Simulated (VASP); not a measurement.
# MgPd (R3m) in VASP: a series of runs, part 3 of 4

VASP 6.6.1. Earlier steps stand in the parts before.

### 4 Electric field gradients, r2SCAN (shortest bond scaled by 0.76)

POSCAR

```
MgPd
1.0
    3.1600000000      0.0000000000      0.0000000000
    0.0000000000      3.1600000000      0.0000000000
    0.0000000000      0.0000000000      3.1600000000
Mg Pd
1 1
Direct
   -0.0600000000     -0.0600000000     -0.0600000000
    0.5600000000      0.5600000000      0.5600000000
```

INCAR.step1

```
SYSTEM = MgPd
ALGO = Normal
EDIFF = 1E-5
ENCUT = 750
GGA = PE
GGA_COMPAT = .False.
ISMEAR = -1
LASPH = .True.
LCHARG = .False.
LREAL = .False.
LWAVE = .True.
NBANDS = 21
NELM = 120
PREC = Accurate
SIGMA = 0.05
```

INCAR.step2

```
SYSTEM = MgPd
ALGO = Normal
EDIFF = 1E-8
ENCUT = 750
GGA_COMPAT = .False.
ISIF = 2
ISMEAR = -1
ISTART = 1
LASPH = .True.
LCHARG = .False.
LEFG = .True.
LMIXTAU = .True.
LREAL = .False.
LWAVE = .False.
METAGGA = R2SCAN
NBANDS = 21
NELM = 120
PREC = Accurate
SIGMA = 0.05
```

KPOINTS

```
k-points
0
Gamma
  10 10 10
  0 0 0
```

Potentials or basis: VASP PAW PBE potentials, release 64 (Mg_sv, Pd_sv_GW).

Command:

```bash
$ cat potpaw_PBE.64/Mg_sv/POTCAR potpaw_PBE.64/Pd_sv_GW/POTCAR > POTCAR
$ cp INCAR.step1 INCAR
$ mpirun -np 1 vasp_std > vasp.out
$ cp INCAR.step2 INCAR
$ mpirun -np 1 vasp_std > vasp.out
```

OUTCAR:

```text
SYSTEM = MgPd
   EDIFF = 1E-8
   ENCUT = 750
   ISIF = 2
   ISMEAR = -1
   ISTART = 1
   LASPH = .True.
   LREAL = .False.
   METAGGA = R2SCAN
   NELM = 120
   PREC = Accurate

 ion  position               nearest neighbor table
   1  0.940  0.940  0.940-   2 2.08
   2  0.560  0.560  0.560-   1 2.08

  LATTYP: Found a simple cubic cell.
 ALAT       =     3.1600000000

  Lattice vectors:

 A1 = (   3.1600000000,   0.0000000000,   0.0000000000)
 A2 = (   0.0000000000,   3.1600000000,   0.0000000000)
 A3 = (   0.0000000000,   0.0000000000,   3.1600000000)

Analysis of symmetry for initial positions (statically):
=====================================================================
 Subroutine PRICEL returns:
 Original cell was already a primitive cell.

 Routine SETGRP: Setting up the symmetry group for a
 simple cubic supercell.

 Subroutine GETGRP returns: Found  6 space group operations
 (whereof  6 operations were pure point group operations)
 out of a pool of 48 trial point group operations.

The static configuration has the point symmetry C_3v.

Analysis of symmetry for dynamics (positions and initial velocities):
=====================================================================
 Subroutine PRICEL returns:
 Original cell was already a primitive cell.

 Routine SETGRP: Setting up the symmetry group for a
 simple cubic supercell.

 Subroutine GETGRP returns: Found  6 space group operations
 (whereof  6 operations were pure point group operations)
 out of a pool of 48 trial point group operations.

The dynamic configuration has the point symmetry C_3v.

[... 150 lines left out ...]
 Fermi energy:         5.9472616807

 k-point     1 :       0.0000    0.0000    0.0000
  band No.  band energies     occupation
      1     -81.0242      2.00000
      2     -72.1857      2.00000
      3     -46.0756      2.00000
      4     -45.8927      2.00000
      5     -45.8927      2.00000
      6     -37.3632      2.00000
[... 565 lines left out ...]
     20      21.6846      0.00000
     21      22.8063      0.00000

 [... further k-points ...]

------------------------ aborting loop because EDIFF is reached ----------------------------------------

  FORCE on cell =-STRESS in cart. coord.  units (eV):
  Direction    XX          YY          ZZ          XY          YZ          ZX
  --------------------------------------------------------------------------------------
  -------------------------------------------------------------------------------------
  Total        3.3720020      3.3720020      3.3720020      2.7284957      2.7284957      2.7284957
  in kB      171.2131673    171.2131673    171.2131673    138.5391774    138.5391774    138.5391774
  external PRESSURE =     171.2131673 kB  Pullay stress =       0.0000000 kB

 VOLUME and BASIS-vectors are now :
 -----------------------------------------------------------------------------
  energy-cutoff  :      750.00
  volume of cell :       31.55
      direct lattice vectors                 reciprocal lattice vectors
     3.160000000  0.000000000  0.000000000     0.316455696  0.000000000  0.000000000
     0.000000000  3.160000000  0.000000000     0.000000000  0.316455696  0.000000000
     0.000000000  0.000000000  3.160000000     0.000000000  0.000000000  0.316455696

 POSITION                                       TOTAL-FORCE (eV/Angst)
 -----------------------------------------------------------------------------------
      2.97040      2.97040      2.97040         3.205037      3.205037      3.205037
      1.76960      1.76960      1.76960        -3.205037     -3.205037     -3.205037
 -----------------------------------------------------------------------------------
    total drift:                               -0.056162     -0.056162     -0.056157

  FREE ENERGIE OF THE ION-ELECTRON SYSTEM (eV)
  ---------------------------------------------------
  free  energy   TOTEN  =       -25.7757178885 eV

  energy  without entropy=      -25.7698403544  energy(sigma->0) =      -25.77277912

 Electric field gradients (V/A^2)
---------------------------------------------------------------------
 ion       V_xx      V_yy      V_zz      V_xy      V_xz      V_yz
---------------------------------------------------------------------
   1      -0.000    -0.000     0.000     0.551     0.551     0.551
   2       0.000    -0.000    -0.000    25.779    25.779    25.779
---------------------------------------------------------------------

 Electric field gradients after diagonalization (V/A^2)
 (convention: |V_zz| > |V_xx| > |V_yy|)
----------------------------------------------------------------------
 ion       V_xx      V_yy      V_zz     asymmetry (V_yy - V_xx)/ V_zz
----------------------------------------------------------------------
   1      -0.551    -0.551     1.102       0.000
   2     -25.779   -25.779    51.558       0.000
----------------------------------------------------------------------

           NMR quadrupolar parameters

 Cq : quadrupolar parameter    Cq=e*Q*V_zz/h
 eta: asymmetry parameters     (V_yy - V_xx)/ V_zz
 Q  : nuclear electric quadrupole moment in mb (millibarn)
----------------------------------------------------------------------
 ion       Cq(MHz)       eta       Q (mb)
----------------------------------------------------------------------
   1       0.003       0.000       1.000
   2       0.125       0.000       1.000
----------------------------------------------------------------------
```

Run time: 5.3 min. Hardware: 1 thread of Intel Xeon Platinum 8488C (Sapphire Rapids), shared host; peak memory 0.3 GiB.

What came out:

- Free energy: -25.7757 eV
- Pressure: 17.1 GPa
- Largest force: 5.551 eV/Å
- Band gap on the k mesh: zero (bands 14 and 15 overlap by 3.93 eV)
- Largest electric field gradient by atom: Mg +1.1; Pd +51.6 V/Å²

Forces in eV/Å, atoms in the order of the input:
```
Mg   3.205  3.205  3.205
Pd  -3.205 -3.205 -3.205
```

Stress tensor (GPa, compression positive):
```
17.12 13.85 13.85
13.85 17.12 13.85
13.85 13.85 17.12
```

Electric field gradients, principal values (V/Å²):
| atom | least | middle | greatest (by size) |
| --- | --- | --- | --- |
| 1 Mg | -0.551 | -0.551 | 1.102 |
| 2 Pd | -25.779 | -25.779 | 51.558 |

Caveat: the cell differs from its parent crystal (shortest bond scaled by 0.76); the cell stands under pressure; without QUAD_EFG the Cq values of the log hold for a quadrupole moment of 1 mb, not for the nuclei; the PAW data sets were made with another functional, which shifts forces and pressure a little.

### 5 Electric field gradients, r2SCAN (shortest bond scaled by 0.82)

POSCAR

```
MgPd
1.0
    3.1600000000      0.0000000000      0.0000000000
    0.0000000000      3.1600000000      0.0000000000
    0.0000000000      0.0000000000      3.1600000000
Mg Pd
1 1
Direct
   -0.0450000000     -0.0450000000     -0.0450000000
    0.5450000000      0.5450000000      0.5450000000
```

INCAR.step1

```
PREC = Accurate
ENCUT = 580
ISMEAR = -1
SIGMA = 0.05
LREAL = False
LASPH = True
NELM = 120
NBANDS = 21
GGA = PE
ALGO = Normal
EDIFF = 1E-5
LWAVE = True
LCHARG = False
GGA_COMPAT = False
```

INCAR.step2

```
PREC = Accurate
ENCUT = 580
EDIFF = 1E-8
ISMEAR = -1
SIGMA = 0.05
LREAL = False
LASPH = True
NELM = 120
ALGO = Normal
ISIF = 2
LWAVE = False
LCHARG = False
METAGGA = R2SCAN
LMIXTAU = True
LEFG = True
NBANDS = 21
ISTART = 1
GGA_COMPAT = False
```

KPOINTS

```
regular mesh
0
Gamma
  10 10 10
```

Potentials or basis: VASP PAW PBE potentials, release 64 (Mg_sv, Pd_sv_GW).

Command:

```bash
$ cat potpaw_PBE.64/Mg_sv/POTCAR potpaw_PBE.64/Pd_sv_GW/POTCAR > POTCAR
$ cp INCAR.step1 INCAR
$ mpirun -np 1 vasp_std > vasp.out
$ cp INCAR.step2 INCAR
$ mpirun -np 1 vasp_std > vasp.out
```

OUTCAR:

```text
PREC = Accurate
   ENCUT = 580
   EDIFF = 1E-8
   ISMEAR = -1
   LREAL = False
   LASPH = True
   NELM = 120
   ISIF = 2
   METAGGA = R2SCAN
   ISTART = 1

 ion  position               nearest neighbor table
   1  0.955  0.955  0.955-   2 2.24
   2  0.545  0.545  0.545-   1 2.24

  LATTYP: Found a simple cubic cell.
 ALAT       =     3.1600000000

  Lattice vectors:

 A1 = (   3.1600000000,   0.0000000000,   0.0000000000)
 A2 = (   0.0000000000,   3.1600000000,   0.0000000000)
 A3 = (   0.0000000000,   0.0000000000,   3.1600000000)

Analysis of symmetry for initial positions (statically):
=====================================================================
 Subroutine PRICEL returns:
 Original cell was already a primitive cell.

 Routine SETGRP: Setting up the symmetry group for a
 simple cubic supercell.

 Subroutine GETGRP returns: Found  6 space group operations
 (whereof  6 operations were pure point group operations)
 out of a pool of 48 trial point group operations.

The static configuration has the point symmetry C_3v.

Analysis of symmetry for dynamics (positions and initial velocities):
=====================================================================
 Subroutine PRICEL returns:
 Original cell was already a primitive cell.

 Routine SETGRP: Setting up the symmetry group for a
 simple cubic supercell.

 Subroutine GETGRP returns: Found  6 space group operations
 (whereof  6 operations were pure point group operations)
 out of a pool of 48 trial point group operations.

The dynamic configuration has the point symmetry C_3v.

 Subroutine INISYM returns: Found  6 space group operations
 (whereof  6 operations are pure point group operations),
 and found     1 'primitive' translations

----------------------------------------------------------------------------------------

                                     Primitive cell

  volume of cell :      31.5545

  direct lattice vectors                    reciprocal lattice vectors
     3.160000000  0.000000000  0.000000000     0.316455696  0.000000000  0.000000000
     0.000000000  3.160000000  0.000000000     0.000000000  0.316455696  0.000000000
     0.000000000  0.000000000  3.160000000     0.000000000  0.000000000  0.316455696

  length of vectors
     3.160000000  3.160000000  3.160000000     0.316455696  0.316455696  0.316455696

  position of ions in fractional coordinates (direct lattice)
     0.955000000  0.955000000  0.955000000
     0.545000000  0.545000000  0.545000000

  ion indices of the primitive-cell ions
   primitive index   ion index
                 1           1
                 2           2

----------------------------------------------------------------------------------------

 KPOINTS: regular mesh

Automatic generation of k-mesh.
 Grid dimensions read from file:
 generate k-points for:   10   10   10

 Generating k-lattice:

  Cartesian coordinates                     Fractional coordinates (reciprocal lattice)
[... 65 lines left out ...]
   NFREE  =      0    steps in history (QN), initial steepest desc. (CG)
   ISIF   =      2    stress and relaxation
   ISYM   =      2    0-nonsym 1-usesym 2-fastsym
   POTIM  = 0.5000    time-step for ionic-motion
   TEBEG  =    0.0;   TEEND  =   0.0 temperature during run
   PSTRESS=    0.0 pullay stress
   NELECT =      28.0000    total number of electrons
   NUPDOWN=      -1.0000    fix difference up-down
   EMIN   =  10.00;   EMAX   =-10.00  energy-range for DOS
   EFERMI =   0.00;   METHOD = LEGACY
   ISMEAR =    -1;   SIGMA  =   0.05  broadening in eV -4-tet -1-fermi 0-gaus
   EFERMI_NEDOS =   21; number of points for ismear=-14 and -15
   IALGO  =     38    algorithm
   IMIX   =      4    mixing-type and parameters
     AMIX     =   0.40;   BMIX     =  1.00
     AMIX_MAG =   1.60;   BMIX_MAG =  1.00
  volume/ion in A,a.u.               =      15.78       106.47
  Fermi-wavevector in a.u.,A,eV,Ry     =   1.573163  2.972847 33.672273  2.474842
  Thomas-Fermi vector in A             =   2.674489
   LORBIT       =      0    0 simple, 1 ext, 2 COOP (PROOUT), +10 PAW based schemes
   METAGGA = R2SCAN    functional components
   LHFCALC =     F    Hartree Fock is set to
   AEXX    =    0.0000 exact exchange contribution
   IVDW    =     0    specifies the selected vdW correction
   LEPSILON=     F    determine dielectric tensor
   LRPA    =     F    only Hartree local field effects (RPA)
 non-spin polarized calculation
  energy-cutoff  :      580.00
  volume of cell :       31.55
 maximum number of plane-waves:      1024
 NGX is ok and might be reduce to    28
   NGX = 13   NGY = 13   NGZ = 13

 number of electron      28.0000013 magnetization

 Free energy of the ion-electron system (eV)
  ---------------------------------------------------
  ext. energy  EPLUGINS =         0.00000000
  ---------------------------------------------------
  free energy    TOTEN  =       -26.48486720 eV

  energy without entropy =      -26.47768655  energy(sigma->0) =      -26.48127688

 E-fermi :   5.9249     XC(G=0): -12.3901

 val. band max:        5.8646116701   @ k =   0.5000   0.3000   0.2000
 cond. band min:       5.9371827940   @ k =   0.5000   0.5000   0.0000
 fundamental gap:      0.0725711239
 Fermi energy:         5.9249308482

 k-point     1 :       0.0000    0.0000    0.0000
  band No.  band energies     occupation
      1     -80.9789      2.00000
      2     -72.1218      2.00000
      3     -45.9498      2.00000
      4     -45.8600      2.00000
      5     -45.8600      2.00000
      6     -37.2695      2.00000
[... 565 lines left out ...]
     20      21.7590      0.00000
     21      22.6683      0.00000

 [... further k-points ...]

------------------------ aborting loop because EDIFF is reached ----------------------------------------

  FORCE on cell =-STRESS in cart. coord.  units (eV):
  Direction    XX          YY          ZZ          XY          YZ          ZX
  --------------------------------------------------------------------------------------
  -------------------------------------------------------------------------------------
  Total        1.5536715      1.5536715      1.5536715      1.3175519      1.3175519      1.3175519
  in kB       78.8875615     78.8875615     78.8875615     66.8986033     66.8986033     66.8986033
  external PRESSURE =      78.8875615 kB  Pullay stress =       0.0000000 kB

 VOLUME and BASIS-vectors are now :
 -----------------------------------------------------------------------------
  energy-cutoff  :      580.00
  volume of cell :       31.55
      direct lattice vectors                 reciprocal lattice vectors
     3.160000000  0.000000000  0.000000000     0.316455696  0.000000000  0.000000000
     0.000000000  3.160000000  0.000000000     0.000000000  0.316455696  0.000000000
     0.000000000  0.000000000  3.160000000     0.000000000  0.000000000  0.316455696

 POSITION                                       TOTAL-FORCE (eV/Angst)
 -----------------------------------------------------------------------------------
      3.01780      3.01780      3.01780         1.814232      1.814232      1.814232
      1.72220      1.72220      1.72220        -1.814232     -1.814232     -1.814232
 -----------------------------------------------------------------------------------
    total drift:                                0.007829      0.007829      0.007828

  FREE ENERGIE OF THE ION-ELECTRON SYSTEM (eV)
  ---------------------------------------------------
  free  energy   TOTEN  =       -26.4848672029 eV

  energy  without entropy=      -26.4776865520  energy(sigma->0) =      -26.48127688

 Electric field gradients (V/A^2)
---------------------------------------------------------------------
 ion       V_xx      V_yy      V_zz      V_xy      V_xz      V_yz
---------------------------------------------------------------------
   1       0.000     0.000    -0.000    -0.230    -0.230    -0.230
   2      -0.000     0.000    -0.000    13.512    13.512    13.512
---------------------------------------------------------------------

 Electric field gradients after diagonalization (V/A^2)
 (convention: |V_zz| > |V_xx| > |V_yy|)
----------------------------------------------------------------------
 ion       V_xx      V_yy      V_zz     asymmetry (V_yy - V_xx)/ V_zz
----------------------------------------------------------------------
   1       0.230     0.230    -0.460       0.000
   2     -13.512   -13.512    27.025       0.000
----------------------------------------------------------------------

           NMR quadrupolar parameters

 Cq : quadrupolar parameter    Cq=e*Q*V_zz/h
 eta: asymmetry parameters     (V_yy - V_xx)/ V_zz
 Q  : nuclear electric quadrupole moment in mb (millibarn)
----------------------------------------------------------------------
 ion       Cq(MHz)       eta       Q (mb)
----------------------------------------------------------------------
   1      -0.001       0.000       1.000
   2       0.065       0.000       1.000
----------------------------------------------------------------------
```

Run time: 9.7 min. Hardware: 1 thread of Intel Xeon Platinum 8375C at 2.90GHz (Ice Lake), shared host; peak memory 0.25 GiB.

Results:

```yaml
Free_energy: -26.4849 eV
Pressure: 7.9 GPa
Largest_force: 3.142 eV/Å
Band_gap_on_the_k_mesh: zero (bands 14 and 15 overlap by 3.91 eV)
Largest_electric_field_gradient_by_atom: Mg -0.5; Pd +27.0 V/Å²
```

Forces on the atoms (eV/Å):
```
Mg   1.814  1.814  1.814
Pd  -1.814 -1.814 -1.814
```

Electric field gradients, principal values (V/Å²):
| atom | least | middle | greatest (by size) |
| --- | --- | --- | --- |
| 1 Mg | 0.230 | 0.230 | -0.460 |
| 2 Pd | -13.512 | -13.512 | 27.025 |

Caveat: the cell differs from its parent crystal (shortest bond scaled by 0.82); the cutoff is under 1.25 times the usual one of these potentials, so pressure, stress and relaxed cells hold a basis-set (Pulay) error; the cell stands under pressure; without QUAD_EFG the Cq values of the log hold for a quadrupole moment of 1 mb, not for the nuclei; the PAW data sets were made with another functional, which shifts forces and pressure a little.

(Continued in part 4 of 4.)
